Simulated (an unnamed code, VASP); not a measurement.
# Cross-check of SnSb (Stistaite) between VASP and the unnamed code

Aim: how closely do two programs agree when they are given the same cell, functional and k mesh? The cell is taken from a series of runs on this material, whose earlier steps may have relaxed, scaled, displaced or heated it; both programs get it as it stands.

Program: the unnamed code. Level of theory: plane waves, with VASP 6.6.1 beside it; PBEsol. Results are calculated unless marked as measured.

### Step 1. Starting point

It takes space group Fm-3m (No. 225, cubic). Conventional cell: a = 6.086 Å, b = 6.086 Å, c = 6.086 Å, α = 90.00°, β = 90.00°, γ = 90.00°. Nearest to Sn lie 6 Sb at 3.04 Å. Nearest to Sb lie 6 Sn at 3.04 Å. Farther neighbours are not listed.

### Step 2. VASP: zone-centre phonons, PBEsol

Second derivatives magnify differences that forces hide, and they need a tight electronic threshold.

Lines of VASP's logs that name or quote its potential files are left out.

Input file INCAR:

```
SYSTEM = SnSb
PREC = Accurate
ENCUT = 500
EDIFF = 1E-08
NELM = 120
ISMEAR = 1
SIGMA = 0.2
LREAL = .FALSE.
ALGO = Normal
GGA = PS
NBANDS = 15
LORBIT = 11
LWAVE = .FALSE.
LCHARG = .FALSE.
ISIF = 2
IBRION = 8
LASPH = .TRUE.
GGA_COMPAT = .FALSE.
KPAR = 2
```

Input file POSCAR:

```
SnSb
1.0
    2.1517949534      1.2423393956      3.5138272293
   -2.1517949534      1.2423393956      3.5138272293
    0.0000000000     -2.4846787911      3.5138272293
Sn Sb
1 1
Direct
    0.0000000000      0.0000000000      0.0000000000
    0.5000000000      0.5000000000      0.5000000000
```

Input file KPOINTS:

```
Automatic mesh
0
Gamma
15 15 15
0 0 0
```

PAW data sets: Sn_d and Sb (PBE family, release 64).

Launch:

```sh
mpirun -np 2 vasp_std
```

Numbers of over 12 decimals in the logs are rounded to 6 here.

The log of the run:

```text
[banner, memory and clock lines left out]
running    2 mpi-ranks, on    1 nodes
 distrk:  each k-point on    1 cores,    2 groups
 distr:  one band on    1 cores,    1 groups

 POSCAR found type information on POSCAR SnSb
 POSCAR found :  2 types and       2 ions
|                                                                             |
|               ----> ADVICE to this user running VASP <----                  |
|                                                                             |
|     You enforced a specific xc type in the INCAR file but a different       |
|     [... a line on the potential file left out ...]
|     I HOPE YOU KNOW WHAT YOU ARE DOING!                                     |
|                                                                             |

 LDA part: xc-table for (Slater+PW92), standard interpolation
 POSCAR, INCAR and KPOINTS ok, starting setup
 FFT: planning ... GRIDC
 FFT: planning ... GRID_SOFT
 FFT: planning ... GRID
 WAVECAR not read
 entering main loop
       N       E                     dE             d eps       ncg     rms          rms(c)
DAV:   1     0.111961789842E+03    0.11196E+03   -0.86573E+03  3614   0.141E+03
DAV:   2    -0.324121392588E+00   -0.11229E+03   -0.10990E+03  3999   0.348E+02
DAV:   3    -0.868272069500E+01   -0.83586E+01   -0.82972E+01  4552   0.853E+01
DAV:   4    -0.888988900627E+01   -0.20717E+00   -0.20711E+00  4205   0.148E+01
DAV:   5    -0.889814846350E+01   -0.82595E-02   -0.82593E-02  5249   0.273E+00    0.269E+00
DAV:   6    -0.887222767132E+01    0.25921E-01   -0.48406E-02  4736   0.295E+00    0.155E+00
DAV:   7    -0.886812638585E+01    0.41013E-02   -0.17050E-02  4846   0.156E+00    0.374E-01
DAV:   8    -0.886764695141E+01    0.47943E-03   -0.19797E-03  4607   0.531E-01    0.600E-02
DAV:   9    -0.886766316523E+01   -0.16214E-04   -0.10936E-04  4664   0.912E-02    0.235E-02
DAV:  10    -0.886766387369E+01   -0.70846E-06   -0.85689E-06  4622   0.342E-02    0.628E-03
DAV:  11    -0.886766451514E+01   -0.64145E-06   -0.56149E-07  4827   0.589E-03    0.271E-03
DAV:  12    -0.886766423576E+01    0.27937E-06   -0.91376E-08  4615   0.450E-03    0.669E-04
DAV:  13    -0.886766429748E+01   -0.61714E-07   -0.92723E-09  3018   0.795E-04    0.244E-04
DAV:  14    -0.886766426564E+01    0.31841E-07   -0.18872E-09  2570   0.524E-04    0.151E-04
DAV:  15    -0.886766426824E+01   -0.26021E-08   -0.29582E-10  2584   0.221E-04
   1 F= -.88676643E+01 E0= -.88674982E+01  d E =-.498095E-03
 Linear response reoptimize wavefunctions to high precision
DAV:   1    -0.886766427545E+01   -0.72118E-08   -0.24397E-10  2717   0.239E-04
DAV:   2    -0.886766427545E+01    0.45475E-12   -0.59763E-11  2535   0.826E-05
 Linear response DOF=           2
 Linear response progress:
  Degree of freedom:   1/  2
       N       E                     dE             d eps       ncg     rms          rms(c)
RMM:   1    -0.213644428695E+00   -0.21364E+00    0.48145E-01 18477   0.118E+01
RMM:   2    -0.219683262562E+00   -0.60388E-02   -0.13119E-02 27480   0.981E-01    0.486E-02
RMM:   3    -0.219794426681E+00   -0.11116E-03   -0.10368E-03 29185   0.276E-01    0.241E-02
RMM:   4    -0.219740001138E+00    0.54426E-04   -0.10220E-04 30987   0.812E-02    0.102E-02
RMM:   5    -0.219729740970E+00    0.10260E-04   -0.11231E-05 30336   0.280E-02    0.268E-03
RMM:   6    -0.219727413882E+00    0.23271E-05   -0.15207E-07 31246   0.908E-03    0.140E-03
RMM:   7    -0.219725183112E+00    0.22308E-05    0.52931E-08 31513   0.359E-03    0.447E-04
RMM:   8    -0.219723176404E+00    0.20067E-05   -0.13992E-07 30986   0.152E-03    0.141E-04
RMM:   9    -0.219722096441E+00    0.10800E-05   -0.69459E-08 31433   0.741E-04    0.375E-05
RMM:  10    -0.219721854027E+00    0.24241E-06   -0.21262E-07 32361   0.387E-04    0.707E-06
RMM:  11    -0.219721711471E+00    0.14256E-06   -0.34106E-07 33173   0.225E-04    0.906E-06
RMM:  12    -0.219721532762E+00    0.17871E-06   -0.42301E-07 33196   0.148E-04    0.154E-06
RMM:  13    -0.219721582632E+00   -0.49870E-07   -0.47411E-07 34374   0.994E-05    0.278E-06
RMM:  14    -0.219721550856E+00    0.31776E-07   -0.49776E-07 33341   0.752E-05    0.218E-06
RMM:  15    -0.219721523140E+00    0.27716E-07   -0.51913E-07 34135   0.630E-05    0.147E-06
RMM:  16    -0.219721499954E+00    0.23186E-07   -0.52668E-07 33220   0.562E-05    0.698E-07
RMM:  17    -0.219721483833E+00    0.16120E-07   -0.53360E-07 32678   0.525E-05    0.185E-07
RMM:  18    -0.219721478906E+00    0.49276E-08   -0.53584E-07 28004   0.504E-05    0.700E-08
 first order change of Fermi-energy  -0.13442E-03
 force on displaced ion       1 direction 1 :  -1.526  -0.000  -0.000
 Linear response progress:
  Degree of freedom:   2/  2
       N       E                     dE             d eps       ncg     rms          rms(c)
RMM:   1    -0.273970330909E-01   -0.27397E-01    0.12523E-02 28986   0.108E+00
RMM:   2    -0.253685553929E-01    0.20285E-02   -0.19384E-03 28519   0.237E-01    0.434E-02
RMM:   3    -0.254479226560E-01   -0.79367E-04   -0.89257E-05 29112   0.584E-02    0.253E-02
RMM:   4    -0.255690616916E-01   -0.12114E-03   -0.17172E-05 29345   0.247E-02    0.456E-03
RMM:   5    -0.255926708493E-01   -0.23609E-04   -0.45093E-06 29653   0.640E-03    0.956E-04
RMM:   6    -0.255901694859E-01    0.25014E-05   -0.18105E-06 29556   0.199E-03    0.464E-04
RMM:   7    -0.255893216255E-01    0.84786E-06   -0.11864E-06 30295   0.555E-04    0.689E-05
RMM:   8    -0.255894549059E-01   -0.13328E-06   -0.72941E-07 30986   0.196E-04    0.208E-05
RMM:   9    -0.255893285789E-01    0.12633E-06   -0.71263E-07 33023   0.795E-05    0.523E-06
RMM:  10    -0.255893402001E-01   -0.11621E-07   -0.58926E-07 35275   0.432E-05    0.269E-06
RMM:  11    -0.255893454088E-01   -0.52087E-08   -0.59519E-07 33130   0.360E-05    0.381E-07
RMM:  12    -0.255893478237E-01   -0.24149E-08   -0.58893E-07 30040   0.346E-05    0.142E-07
RMM:  13    -0.255893476316E-01    0.19212E-09   -0.58702E-07 23529   0.340E-05    0.502E-08
 first order change of Fermi-energy   0.44766E-03
 force on displaced ion       2 direction 1 :  -1.570   0.000  -0.000
 Linear response finished
```

OUTCAR, selected parts (step 2):

```text
ion  position               nearest neighbor table
   1  0.000  0.000  0.000-   2 3.04   2 3.04   2 3.04   2 3.04   2 3.04   2 3.04
   2  0.500  0.500  0.500-   1 3.04   1 3.04   1 3.04   1 3.04   1 3.04   1 3.04

  LATTYP: Found a face centered cubic cell.
 ALAT       =     6.0861499312

 Subroutine GETGRP returns: Found 48 space group operations
 (whereof 48 operations were pure point group operations)

The static configuration has the point symmetry O_h .

 Found    120 irreducible k-points:

   k-points           NKPTS =    120   k-points in BZ     NKDIM =    120   number of bands    NBANDS=     15

   dimension x,y,z NGX =    32 NGY =   32 NGZ =   32
   dimension x,y,z NGXF=    64 NGYF=   64 NGZF=   64

   ENCUT  =  500.0 eV  36.75 Ry    6.06 a.u.   7.85  7.85  7.85*2*pi/ulx,y,z

   NELECT =      19.0000    total number of electrons

 k-points in reciprocal lattice and weights: Automatic mesh
   0.00000000  0.00000000  0.00000000       0.000
   0.06666667 -0.00000000  0.00000000       0.002
   0.13333333  0.00000000 -0.00000000       0.002
   0.20000000 -0.00000000 -0.00000000       0.002
   0.26666667  0.00000000 -0.00000000       0.002
   0.33333333  0.00000000 -0.00000000       0.002
   0.40000000  0.00000000 -0.00000000       0.002
   0.46666667 -0.00000000  0.00000000       0.002
   0.06666667  0.06666667  0.00000000       0.002
[...]
-0.33333333  0.46666667  0.20000000       0.007
  -0.26666667  0.46666667  0.20000000       0.007

 average (electrostatic) potential at core
       1 -99.3543       2 -84.8881

  Total        0.0155411      0.0155411      0.0155408     -0.0000000      0.0000000      0.0000000
  in kB        0.4417951      0.4417951      0.4417852     -0.0000000      0.0000000      0.0000000
  external PRESSURE =       0.4417918 kB  Pullay stress =       0.0000000 kB

  energy-cutoff  :      500.00
  volume of cell :       56.36
      direct lattice vectors                 reciprocal lattice vectors
     2.151794953  1.242339396  3.513827229     0.232364148  0.134155503  0.094863325
    -2.151794953  1.242339396  3.513827229    -0.232364148  0.134155503  0.094863325
     0.000000000 -2.484678791  3.513827229     0.000000000 -0.268311006  0.094863325

 POSITION                                       TOTAL-FORCE (eV/Angst)
 -----------------------------------------------------------------------------------
      0.00000      0.00000      0.00000         0.000000     -0.000000      0.000000
      0.00000      0.00000      5.27074        -0.000000      0.000000     -0.000000
 -----------------------------------------------------------------------------------
    total drift:                               -0.000000     -0.000000     -0.000000

 Eigenvectors and eigenvalues of the dynamical matrix
 ----------------------------------------------------

   1 f  =    2.508681 THz    15.762508 2PiTHz   83.680594 cm-1    10.375067 meV
             X         Y         Z           dx          dy          dz
      0.000000  0.000000  0.000000     0.706538    0.000000    0.000000
      0.000000  0.000000  5.270741    -0.707675   -0.000000    0.000000

   2 f  =    2.508681 THz    15.762508 2PiTHz   83.680594 cm-1    10.375067 meV
             X         Y         Z           dx          dy          dz
      0.000000  0.000000  0.000000    -0.000000   -0.706538   -0.000000
      0.000000  0.000000  5.270741     0.000000    0.707675    0.000000

   3 f  =    2.508653 THz    15.762332 2PiTHz   83.679660 cm-1    10.374951 meV
             X         Y         Z           dx          dy          dz
      0.000000  0.000000  0.000000     0.000000    0.000000   -0.706538
      0.000000  0.000000  5.270741    -0.000000   -0.000000    0.707675

   4 f/i=    0.017874 THz     0.112305 2PiTHz    0.596209 cm-1     0.073920 meV
             X         Y         Z           dx          dy          dz
      0.000000  0.000000  0.000000    -0.000000    0.000000   -0.707675
      0.000000  0.000000  5.270741    -0.000000    0.000000   -0.706538

   5 f/i=    0.017874 THz     0.112306 2PiTHz    0.596216 cm-1     0.073921 meV
             X         Y         Z           dx          dy          dz
      0.000000  0.000000  0.000000     0.005056   -0.707657   -0.000000
      0.000000  0.000000  5.270741     0.005048   -0.706520   -0.000000

   6 f/i=    0.017874 THz     0.112306 2PiTHz    0.596216 cm-1     0.073921 meV
             X         Y         Z           dx          dy          dz
      0.000000  0.000000  0.000000     0.707657    0.005056    0.000000
      0.000000  0.000000  5.270741     0.706520    0.005048    0.000000

 ELASTIC MODULI CONTR FROM IONIC RELAXATION (kBar)
 Direction    XX          YY          ZZ          XY          YZ          ZX
 --------------------------------------------------------------------------------
 XX           0.0000      0.0000      0.0000      0.0000      0.0000      0.0000
 YY           0.0000      0.0000      0.0000      0.0000      0.0000      0.0000
 ZZ           0.0000      0.0000      0.0000      0.0000      0.0000      0.0000
 XY           0.0000      0.0000      0.0000      0.0000      0.0000      0.0000
 YZ           0.0000      0.0000      0.0000      0.0000      0.0000      0.0000
 ZX           0.0000      0.0000      0.0000      0.0000      0.0000      0.0000
 --------------------------------------------------------------------------------
```

(Part 1 of 2 ends here.)

[Lines on the potential files, build, host, timing and source positions are cut from VASP's logs without a mark.]

[Logs are printed without paths, hosts, clocks, repeated set-up lines and the standing remarks that a program may print on its own settings, such as how far it seeks lower states.]

[Hosts, paths, dates, database ids (printed as entryN), source tags and the programs' standing remarks are cut or masked in the printed files.]

[VASP runs that did not converge can be left out without a line of their own.]
